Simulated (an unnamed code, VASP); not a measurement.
**Cross-check of HfS2 between VASP and the unnamed code**

Aim: how closely do two programs agree when they are given the same cell, functional and k mesh? The cell is taken from a series of VASP runs on this material, whose earlier steps may have relaxed, scaled or displaced it; both programs get it as it stands.

Program: the unnamed code. Level of theory: plane waves, with VASP 6.6.1 beside it; band structure at PBEsol, single point at PBEsol and dielectric response at PBEsol. Results are calculated unless marked as measured.

## Step 1: Starting point

Symmetry: P-3m1, No. 164, trigonal system. The conventional cell has a = 3.590 Å, b = 3.590 Å, c = 5.925 Å, α = 90.00°, β = 90.00°, γ = 120.00°. Nearest to Hf lie 6 S at 2.53 Å. Nearest to S lie 3 Hf at 2.53 Å. Farther neighbours and most contacts between anions are not listed.

Coordinates:

```xyz
3
Lattice="3.5900 0.0000 0.0000 -1.7950 3.1090 0.0000 0.0000 0.0000 5.9247" Properties=species:S:1:pos:R:3 pbc="T T T"
Hf    0.0000    0.0000    0.0000
S     1.7950    1.0363    4.4789
S     0.0000    2.0727    1.4458
```

## Step 2: VASP: band structure, PBEsol

The same path points are solved in both programs, so levels can be compared one by one.

Lines of VASP's logs that name or quote its potential files are left out.

Input file INCAR:

```
SYSTEM = HfS2
PREC = Accurate
ENCUT = 400
EDIFF = 1E-06
NELM = 100
ISMEAR = 0
SIGMA = 0.05
LREAL = .FALSE.
ALGO = Normal
GGA = PS
NBANDS = 24
LASPH = .TRUE.
LORBIT = 11
LWAVE = .FALSE.
LCHARG = .FALSE.
KPAR = 2
```

Input file POSCAR:

```
HfS2
1.0
    3.5899628157      0.0000000000      0.0000000000
   -1.7949814079      3.1089989970      0.0000000000
    0.0000000000      0.0000000000      5.9246702216
Hf S
1 2
Direct
    0.0000000000      0.0000000000      0.0000000000
    0.6666666700      0.3333333300      0.7559749979
    0.3333333300      0.6666666700      0.2440250021
```

Input file KPOINTS:

```
Automatic mesh
0
Gamma
7 7 4
0 0 0
```

Input file KPOINTS_OPT:

```
Line mode
16
Line-mode
Reciprocal
  0.00000000   0.00000000   0.00000000 GAMMA
  0.50000000   0.00000000   0.00000000 M

  0.50000000   0.00000000   0.00000000 M
  0.33333333   0.33333333   0.00000000 K

  0.33333333   0.33333333   0.00000000 K
  0.00000000   0.00000000   0.00000000 GAMMA

  0.00000000   0.00000000   0.00000000 GAMMA
  0.00000000   0.00000000   0.50000000 A

  0.00000000   0.00000000   0.50000000 A
  0.50000000   0.00000000   0.50000000 L

  0.50000000   0.00000000   0.50000000 L
  0.33333333   0.33333333   0.50000000 H

  0.33333333   0.33333333   0.50000000 H
  0.00000000   0.00000000   0.50000000 A

  0.50000000   0.00000000   0.50000000 L
  0.50000000   0.00000000   0.00000000 M

  0.33333333   0.33333333   0.00000000 K
  0.33333333   0.33333333   0.50000000 H
```

The projector-augmented-wave data sets are Hf_pv and S (PBE family, release 64).

Run with:

```bash
$ mpirun -np 2 vasp_std
```

Numbers of over 12 decimals in the logs are rounded to 6 here.

The log of the run:

```text
[banner, memory and clock lines left out]
running    2 mpi-ranks, on    1 nodes
 distrk:  each k-point on    1 cores,    2 groups
 distr:  one band on    1 cores,    1 groups

 POSCAR found type information on POSCAR HfS
 POSCAR found :  2 types and       3 ions
|                                                                             |
|               ----> ADVICE to this user running VASP <----                  |
|                                                                             |
|     You enforced a specific xc type in the INCAR file but a different       |
|     [... a line on the potential file left out ...]
|     I HOPE YOU KNOW WHAT YOU ARE DOING!                                     |
|                                                                             |

 LDA part: xc-table for (Slater+PW92), standard interpolation
 POSCAR, INCAR and KPOINTS ok, starting setup
 FFT: planning ... GRIDC
 FFT: planning ... GRID_SOFT
 FFT: planning ... GRID
 WAVECAR not read
 entering main loop
       N       E                     dE             d eps       ncg     rms          rms(c)
DAV:   1     0.777500760620E+02    0.77750E+02   -0.87985E+03  1344   0.661E+02
DAV:   2    -0.208541724170E+02   -0.98604E+02   -0.94083E+02  1656   0.181E+02
DAV:   3    -0.256264500110E+02   -0.47723E+01   -0.47492E+01  1776   0.337E+01
DAV:   4    -0.256821505828E+02   -0.55701E-01   -0.55694E-01  1568   0.430E+00
DAV:   5    -0.256831528651E+02   -0.10023E-02   -0.10023E-02  1888   0.551E-01    0.524E+01
DAV:   6    -0.241762698542E+02    0.15069E+01   -0.26413E+00  1544   0.698E+00    0.374E+01
DAV:   7    -0.241268320127E+02    0.49438E-01   -0.11984E+00  1712   0.556E+00    0.338E+00
DAV:   8    -0.240638029095E+02    0.63029E-01   -0.22699E-01  1536   0.232E+00    0.155E+00
DAV:   9    -0.240591839018E+02    0.46190E-02   -0.28215E-02  1728   0.840E-01    0.680E-01
DAV:  10    -0.240595141366E+02   -0.33023E-03   -0.47195E-03  1496   0.286E-01    0.432E-01
DAV:  11    -0.240595600504E+02   -0.45914E-04   -0.12508E-04  1760   0.606E-02    0.132E-01
DAV:  12    -0.240595520433E+02    0.80071E-05   -0.36382E-05  1600   0.290E-02    0.247E-02
DAV:  13    -0.240595541448E+02   -0.21015E-05   -0.60649E-06  1760   0.103E-02    0.429E-03
DAV:  14    -0.240595542868E+02   -0.14208E-06   -0.63315E-07  1304   0.345E-03
   1 F= -.24059554E+02 E0= -.24059554E+02  d E =-.278022E-13
 Start KPOINTS_OPT (optional k-point list driver)
k-point batch [1-28\144]
       N       E                     dE             ncg
DAV:   1    -0.255828855274E+04   -0.15808E+05     1352
DAV:   2    -0.515968785764E+04   -0.26014E+04     1696
DAV:   3    -0.527812455117E+04   -0.11844E+03     1792
DAV:   4    -0.527953932322E+04   -0.14148E+01     1640
DAV:   5    -0.527956403094E+04   -0.24708E-01     1840
DAV:   6    -0.527956461583E+04   -0.58490E-03     1688
DAV:   7    -0.527956463158E+04   -0.15749E-04     1800
DAV:   8    -0.527956463199E+04   -0.40855E-06     1200
[...]
k-point batch [141-144\144]
       N       E                     dE             ncg
DAV:   1     0.164847693341E+05   -0.33567E+04      192
DAV:   2     0.160984099122E+05   -0.38636E+03      264
DAV:   3     0.160817853434E+05   -0.16625E+02      248
DAV:   4     0.160815931908E+05   -0.19215E+00      240
DAV:   5     0.160815900560E+05   -0.31348E-02      272
DAV:   6     0.160815899892E+05   -0.66790E-04      216
DAV:   7     0.160815899873E+05   -0.18411E-05      272
DAV:   8     0.160815899873E+05   -0.46315E-07      160
```

Parts of OUTCAR (step 2):

```text
ion  position               nearest neighbor table
   1  0.000  0.000  0.000-   2 2.53   3 2.53   3 2.53   2 2.53   2 2.53   3 2.53
   2  0.667  0.333  0.756-   1 2.53   1 2.53   1 2.53
   3  0.333  0.667  0.244-   1 2.53   1 2.53   1 2.53

  LATTYP: Found a hexagonal cell.
 ALAT       =     3.5899628157
 C/A-ratio  =     1.6503430608

 Subroutine GETGRP returns: Found 12 space group operations
 (whereof 12 operations were pure point group operations)

The static configuration has the point symmetry D_3d.

 Found     28 irreducible k-points:

   k-points           NKPTS =     28   k-points in BZ     NKDIM =     28   number of bands    NBANDS=     24

   dimension x,y,z NGX =    24 NGY =   24 NGZ =   40
   dimension x,y,z NGXF=    48 NGYF=   48 NGZF=   80

   ENCUT  =  400.0 eV  29.40 Ry    5.42 a.u.   5.85  5.85  9.66*2*pi/ulx,y,z

   NELECT =      22.0000    total number of electrons

 k-points in reciprocal lattice and weights: Automatic mesh
   0.00000000  0.00000000  0.00000000       0.005
   0.14285714  0.00000000  0.00000000       0.031
   0.28571429 -0.00000000  0.00000000       0.031
   0.42857143  0.00000000  0.00000000       0.031
   0.14285714  0.14285714  0.00000000       0.031
   0.28571429  0.14285714  0.00000000       0.061
   0.42857143  0.14285714  0.00000000       0.031
   0.28571429  0.28571429  0.00000000       0.031
   0.00000000  0.00000000  0.25000000       0.010
[...]
0.42857143  0.14285714  0.50000000       0.031
   0.28571429  0.28571429  0.50000000       0.031

 average (electrostatic) potential at core
       1 -38.7479       2 -87.2161       3 -87.2161

 E-fermi :   3.5165

 k-point     1 :       0.0000    0.0000    0.0000
  band No.  band energies     occupation
    ...
      7       0.5123      2.00000
      8       0.5123      2.00000
      9       3.2507      2.00000
     10       3.2761      2.00000
     11       3.2761      2.00000
     12       5.2395      0.00000
     13       5.2395      0.00000
     14       5.8001      0.00000
     15       8.7765      0.00000
     16       8.7765      0.00000
    ...

 k-point     2 :       0.1429    0.0000    0.0000
  band No.  band energies     occupation
    ...
      7       0.2272      2.00000
      8       0.6346      2.00000
      9       1.9410      2.00000
     10       2.7508      2.00000
     11       3.2562      2.00000
     12       5.1625      0.00000
     13       5.8739      0.00000
     14       6.1740      0.00000
     15       8.3245      0.00000
     16       8.7723      0.00000
    ...

 k-point     3 :       0.2857   -0.0000    0.0000
  band No.  band energies     occupation
    ...
      7      -0.0522      2.00000
      8       0.2466      2.00000
      9       0.8188      2.00000
     10       2.1653      2.00000
     11       2.5550      2.00000
     12       4.7201      0.00000
     13       6.7107      0.00000
     14       6.9187      0.00000
     15       9.0977      0.00000
     16       9.1829      0.00000
    ...

  Total       -0.0127990     -0.0127990      0.0078336      0.0000000      0.0000000      0.0000000
  in kB       -0.3101071     -0.3101071      0.1898014      0.0000000      0.0000000      0.0000000
  external PRESSURE =      -0.1434709 kB  Pullay stress =       0.0000000 kB

  energy-cutoff  :      400.00
  volume of cell :       66.13
      direct lattice vectors                 reciprocal lattice vectors
     3.589962816  0.000000000  0.000000000     0.278554417  0.160823468  0.000000000
    -1.794981408  3.108998997  0.000000000     0.000000000  0.321646936  0.000000000
     0.000000000  0.000000000  5.924670222     0.000000000  0.000000000  0.168785766

 POSITION                                       TOTAL-FORCE (eV/Angst)
 -----------------------------------------------------------------------------------
      0.00000      0.00000      0.00000        -0.000000      0.000000     -0.000000
      1.79498      1.03633      4.47890         0.000000      0.000000     -0.001246
     -0.00000      2.07267      1.44577        -0.000000      0.000000      0.001246
 -----------------------------------------------------------------------------------
    total drift:                               -0.000000      0.000000      0.000000

  FREE ENERGIE OF THE ION-ELECTRON SYSTEM (eV)
  ---------------------------------------------------
  free  energy   TOTEN  =       -24.0595542868 eV

  energy  without entropy=      -24.0595542868  energy(sigma->0) =      -24.05955429

 total charge
# of ion       s       p       d       tot
------------------------------------------
    1        0.316   6.553   1.486   8.355
    2        1.337   2.410   0.000   3.747
    3        1.337   2.410   0.000   3.747
--------------------------------------------------
tot          2.990  11.373   1.486  15.849

[... 3 further parts left out ...]
```

The run ends at a pressure of -0.01 GPa, with forces up to 0.0012 eV/Å.

## Step 3: unnamed code: band structure, PBEsol

The unnamed code runs on its default PAW (the set named soft_2) files.

The same cell, functional, mesh and smearing now go to the unnamed code, which takes its cutoff from its data sets.

Input file input.yaml:

```yaml
crystal:
  lattice:
    - [3.5899628157, 0.0, 0.0]
    - [-1.7949814079, 3.108998997, 0.0]
    - [0.0, 0.0, 5.9246702216]
  atoms:
    - { symbol: Hf, position: [0.0, 0.0, 0.0] }
    - { symbol: S, position: [0.66666667, 0.33333333, 0.7559749979] }
    - { symbol: S, position: [0.33333333, 0.66666667, 0.2440250021] }
hamiltonian:
  xc: pbesol
  pseudopotentials: { kind: paw }
kpoints:
  mp_grid: { grid: [7, 7, 4] }
  band_path:
    path:
      - [0.0, 0.0, 0.0]
      - [0.1, 0.0, 0.0]
      - [0.13333, 0.0, 0.0]
      - [0.3, 0.0, 0.0]
      - [0.46667, 0.0, 0.0]
      - [0.46667, 0.06667, 0.0]
      - [0.41111, 0.17778, 0.0]
      - [0.35556, 0.28889, 0.0]
      - [0.28889, 0.28889, 0.0]
      - [0.17778, 0.17778, 0.0]
      - [0.06667, 0.06667, 0.0]
      - [0.0, 0.0, 0.03333]
      - [0.0, 0.0, 0.2]
      - [0.0, 0.0, 0.36667]
      - [0.0, 0.0, 0.5]
      - [0.16667, 0.0, 0.5]
      - [0.3, 0.0, 0.5]
      - [0.46667, 0.0, 0.5]
      - [0.5, 0.0, 0.5]
      - [0.46667, 0.06667, 0.5]
      - [0.41111, 0.17778, 0.5]
      - [0.35556, 0.28889, 0.5]
      - [0.28889, 0.28889, 0.5]
      - [0.17778, 0.17778, 0.5]
      - [0.06667, 0.06667, 0.5]
      - [0.5, 0.0, 0.46667]
      - [0.5, 0.0, 0.3]
      - [0.5, 0.0, 0.13333]
      - [0.33333, 0.33333, 0.0]
      - [0.33333, 0.33333, 0.16667]
      - [0.33333, 0.33333, 0.33333]
      - [0.33333, 0.33333, 0.5]
    npoints: 1
scf:
  occupations: { method: gaussian, width: 0.05 }
  n_extra_bands: 7
output:
  forces: true
  stress: true
  eigenvalues: true
```

Run with:

```bash
$ dft run input.yaml --threads 2 --pin off --max-ram 4608MiB --backend cpu --events-out ev --progress --plain --runs-dir out
```

The log of the run:

```text
scf.n_extra_bands = 7 over 19 filled bands (N_el = 38.0): the run solves 26 bands
Engine: dft, aarch64-unknown-linux-gnu
Pseudopotentials: kind: paw
Pseudopotential: Hf, paw, valence charge 26, recommended cutoff 420 eV (normal), Hf.paw
Pseudopotential: S, paw, valence charge 6, recommended cutoff 420 eV (normal), S.paw
Functional definition: PBEsol
  exchange = pbesol_x
  correlation = pbesol_c
Crystal: 3 atoms, lattice volume = 66.126 Å³
Basis set: ecut = 420 eV, 1285 PW (Γ), exchange–correlation on 48×48×80 points (8 copies of the dense FFT grid, shifted against one another)
Bands: 26, of which v1, the nominal top of the filled ones, is band 19 counted from 1 (18 counted from 0)
Symmetry: 12 space group operations
Space group: P-3m1 (ITA 164), of the structure as read, at distance tolerance 4.0e-5 Å
k-points: 28 of 196
Non-local potential: Hf, projectors of the file, l = 0: 3, l = 1: 2, l = 2: 2, l = 3: 3
Non-local potential: S, projectors of the file, l = 0: 2, l = 1: 2, l = 2: 2
PAW form: soft (Blöchl's): semilocal exchange-correlation on the pseudo side does not see the compensation charge
PAW frozen core: Hf, regenerated for the run's functional, and the local potential with it (the file was generated under x = pbe(κ = 0.804, μ = 0.219515), c = pbe(β = 0.066725))
PAW frozen core: S, regenerated for the run's functional, and the local potential with it (the file was generated under x = pbe(κ = 0.804, μ = 0.219515), c = pbe(β = 0.066725))
PAW one-centre angular grid: Hf, 590 points (default); XC on 64 Gauss nodes
PAW one-centre angular grid: S, 110 points (default); XC on 64 Gauss nodes
Initial density: superposition of atomic densities (neutral atoms: chi_scale 0, normalization atom), corrected by the library's trained network
Initial wavefunctions: pseudopotential atomic-orbital guess
Functional: x = pbesol(κ = 0.804, μ = 0.123457), c = pbesol(β = 0.046)
SCF iter   1: F=—  HF=-17372.575953 eV  |F-HF|=—  |Δ(HF+E_count)|=         —  Δρ=5.27e-3  dr2=3.61e-2  ethr=1.77e-3  ⟨swp⟩=5.7  Hψ=3140  notcnv=0
preconditioner: auto → Resta (q_TF=auto, 2.488 Å⁻¹)  ε∞=4.6  [insulator: Δε(μ)=0.887 eV  Ē_g=13.200 eV  σ=0.050 eV  W_gap=1.00  n_scr=22 (ndim 8)  ℏωp=25.0 eV  f_vac=0.071  D(μ)=0.00/eV (n_scr^D=0)  ε∞_Penn≈4.6]
SCF iter   2: F=—  HF=-17372.568366 eV  |F-HF|=—  |Δ(HF+E_count)|=   7.59e-3  Δρ=1.60e-3  dr2=1.78e-3  ethr=9.49e-5  ⟨swp⟩=2.0  Hψ=1103  notcnv=0  defer=48
SCF iter   3: F=—  HF=-17372.568349 eV  |F-HF|=—  |Δ(HF+E_count)|=   1.74e-5  Δρ=7.08e-4  dr2=3.35e-4  ethr=4.68e-6  ⟨swp⟩=2.0  Hψ=1021  notcnv=0  defer=48
SCF iter   4: F=—  HF=-17372.568406 eV  |F-HF|=—  |Δ(HF+E_count)|=   5.68e-5  Δρ=3.25e-4  dr2=1.01e-4  ethr=8.80e-7  ⟨swp⟩=2.1  Hψ=1120  notcnv=0  defer=48
SCF iter   5: F=—  HF=-17372.568423 eV  |F-HF|=—  |Δ(HF+E_count)|=   1.70e-5  Δρ=9.47e-5  dr2=4.88e-6  ethr=2.65e-7  ⟨swp⟩=2.0  Hψ=1091  notcnv=0  defer=48
SCF iter   6: F=—  HF=-17372.568435 eV  |F-HF|=—  |Δ(HF+E_count)|=   1.24e-5  Δρ=3.22e-5  dr2=8.59e-7  ethr=1.28e-8  ⟨swp⟩=2.0  Hψ=1207  notcnv=0  defer=48
SCF iter   7: F=-17372.568435 eV  HF=-17372.568435 eV  |F-HF|=5.41e-8  |Δ(HF+E_count)|=   1.59e-7  Δρ=6.66e-6  dr2=4.69e-8  ethr=2.63e-10  ⟨swp⟩=7.9  Hψ=3723  notcnv=0
SCF 1 converged in 7 iterations: F = -17372.568435 eV  dr2 = 4.69e-8
  greatest PAW one-centre occupation: 0.998 electrons in one spin orbital (limit 2), on the Hf atom at site 0 (counted from 0), in its partial waves of l = 3
NSCF: frozen V_eff on 32 k-points
SCF converged after 7 iterations
Free energy (F): -17372.568435 eV
Harris-Foulkes:  -17372.568435 eV  (|F-HF|=5.41e-8)
Internal energy: -17372.568435 eV  (E = F + TS)
E sigma→0 (E₀):  -17372.568435 eV
Fermi energy:    9.599063 eV
--- Per-component energies (eV) ---
  E_band       = -204.145093
  E_kinetic    = 635.331393
  E_local      = -8255.454112  (includes V_loc(G=0)·N_el)
  E_nonlocal   = -1180.743841
  E_hartree    = 3812.956023
  E_xc         = -489.874608
  E_vxc        = -440.589847  (∫ρ·V_xc dr)
  E_paw        = -7974.988982  (= ΣΔE_a)
  E_vpaw       = 1411.397290  (= ΣTr[D̂ρ^β])
  E_aug_tail   = 0.000002  (compensation charges beyond the density's cutoff)
  E_ewald      = -3921.169299
  E_core_change = 1.374990  (= ΣΔE_core)
  E_smearing   = -0.000000  (= −TS)
  E_closure    = 0.000000  (closes the sum)
  Σ components = -17372.568435   (vs F -17372.568435, Δ=0.00e0)
--- Forces (eV/Å), atoms counted from 1 ---
  atom   1  Hf     0.00000000     0.00000000     0.00000000
  atom   2  S      0.00000000    -0.00000000    -0.05142315
  atom   3  S      0.00000000     0.00000000     0.05142315
  max |Σ_I F_I| component: 9.25e-18 eV/Å
--- Stress (GPa, compression-positive) ---
        0.446476       0.000000       0.000000
        0.000000       0.446476      -0.000000
        0.000000      -0.000000       0.409343
  P = ⅓ Tr σ = 0.4341 GPa (4.341 kbar)
--- Band table (eV; the first three rows and the last of 28) ---
  k-point 0: bands = [... 15 lower, 6.3144, 9.0905, 9.1111, 9.1111, 11.0464, 11.0464, 11.6154, 14.5724, ... 3 higher]
  k-point 1: bands = [... 15 lower, 6.3323, 8.1947, 9.0476, 9.0476, 11.0261, 11.0261, 11.8588, 14.7724, ... 3 higher]
  k-point 2: bands = [... 15 lower, 6.3507, 7.2249, 8.9854, 8.9854, 11.0055, 11.0055, 11.9664, 14.9922, ... 3 higher]
  k-point 27: bands = [... 15 lower, 5.9281, 6.7281, 7.2444, 7.4526, 11.7078, 12.0659, 13.0183, 14.7577, ... 3 higher]
```

The job ended after 2.6 s (2 threads of Arm Neoverse V2, shared host; peak memory 0.35 GiB; 4.3 s of CPU time).

The column dr2 measures how far the density is from self-consistency, as an energy; F and HF (Harris–Foulkes) agree once it is small.

## Step 4: Side by side

Known differences besides the potentials themselves: the data sets hold 38 valence electrons in the unnamed code (default PAW (the set named soft_2) files) and 22 in VASP; the cutoff is 420 eV in the unnamed code and 400 eV in VASP; the unnamed code makes its cores anew for this functional, VASP keeps those of its PBE data sets. Total energies have different zeros and are not compared.

The two programs side by side:

| quantity | unnamed code | VASP | difference |
| --- | --- | --- | --- |
| pressure (GPa) | 0.43 | -0.01 | +0.45 |
| gap over the path points (eV) | 0.914 | 0.938 | -0.025 |

Levels at points of the path, from each program's valence-band top (eV; 4 filled, then empty):

| k (reciprocal lattice) | unnamed code | VASP |
| --- | --- | --- |
| 0.000 0.000 0.000 | -2.81 -0.04 -0.01 -0.01 1.92 1.92 2.49 | -2.78 -0.04 -0.01 -0.01 1.95 1.95 2.51 |
| 0.100 0.000 0.000 | -2.75 -0.78 -0.32 0.00 1.94 2.29 2.68 | -2.71 -0.78 -0.32 0.00 1.96 2.31 2.70 |
| 0.133 0.000 0.000 | -2.70 -1.22 -0.50 -0.02 1.87 2.50 2.82 | -2.67 -1.22 -0.49 -0.02 1.90 2.52 2.84 |
| 0.300 0.000 0.000 | -3.13 -2.49 -1.17 -0.85 1.37 3.47 3.69 | -3.11 -2.46 -1.16 -0.84 1.39 3.49 3.71 |
| 0.467 0.000 0.000 | -2.65 -2.53 -1.95 -1.28 1.11 4.08 4.18 | -2.63 -2.49 -1.94 -1.27 1.13 4.11 4.21 |
| 0.467 0.067 0.000 | -2.60 -2.48 -1.93 -1.55 1.34 4.05 4.11 | -2.58 -2.45 -1.92 -1.54 1.36 4.07 4.13 |
| 0.411 0.178 0.000 | -2.68 -2.37 -2.32 -1.72 2.14 3.77 3.87 | -2.66 -2.35 -2.31 -1.70 2.16 3.79 3.90 |
| 0.356 0.289 0.000 | -3.52 -2.25 -2.23 -1.70 2.56 3.64 3.77 | -3.50 -2.23 -2.21 -1.68 2.58 3.66 3.80 |
| 0.289 0.289 0.000 | -3.34 -2.37 -2.24 -1.61 2.56 3.50 3.86 | -3.31 -2.35 -2.23 -1.59 2.58 3.52 3.88 |
| 0.178 0.178 0.000 | -3.30 -2.44 -1.84 -0.70 2.13 2.81 4.09 | -3.28 -2.42 -1.82 -0.69 2.15 2.83 4.11 |

At this near-relaxed geometry the largest component of a force difference is 50 meV/Å. Among the levels compared at these points, filled levels agree within 35 meV and empty ones within 30 meV.

## Step 5: What the set-up changes

Further runs change the set-up of one program: the unnamed code's method, potentials or start, or VASP's data sets, cutoff or form of LDA. The table gives the unnamed code less VASP for each quantity, since a change that brings one quantity closer may part another.

| run | r.m.s. force difference (meV/Å) | pressure (GPa) | gap over the path points (eV) |
| --- | --- | --- | --- |
| as above | 24 | 0.45 | -0.025 |
| cores kept as stored | 26 | 0.48 | -0.027 |
| unnamed code's all-electron LAPW method | 25 | 0.48 | -0.025 |
| unnamed code's larger PAW set (cutoff 620 eV) | 27 | 0.50 | -0.025 |
| norm-conserving potentials (cutoff 789 eV) | 10 | 0.31 | 0.0065 |

Wall times of the further runs, in the table's order: the unnamed code 2.3 s, the unnamed code 19 s, the unnamed code 5.3 s and the unnamed code 4 s, on 2 threads of Arm Neoverse V2, shared host.

[end of part 1 of 2]

[Lines on the potential files, build, host, timing and source positions are cut from VASP's logs without a mark.]

[Logs are printed without paths, hosts, clocks, repeated set-up lines and the standing remarks that a program may print on its own settings, such as how far it seeks lower states.]

[Hosts, paths, dates, database ids (printed as entryN), source tags and the programs' standing remarks are cut or masked in the printed files.]
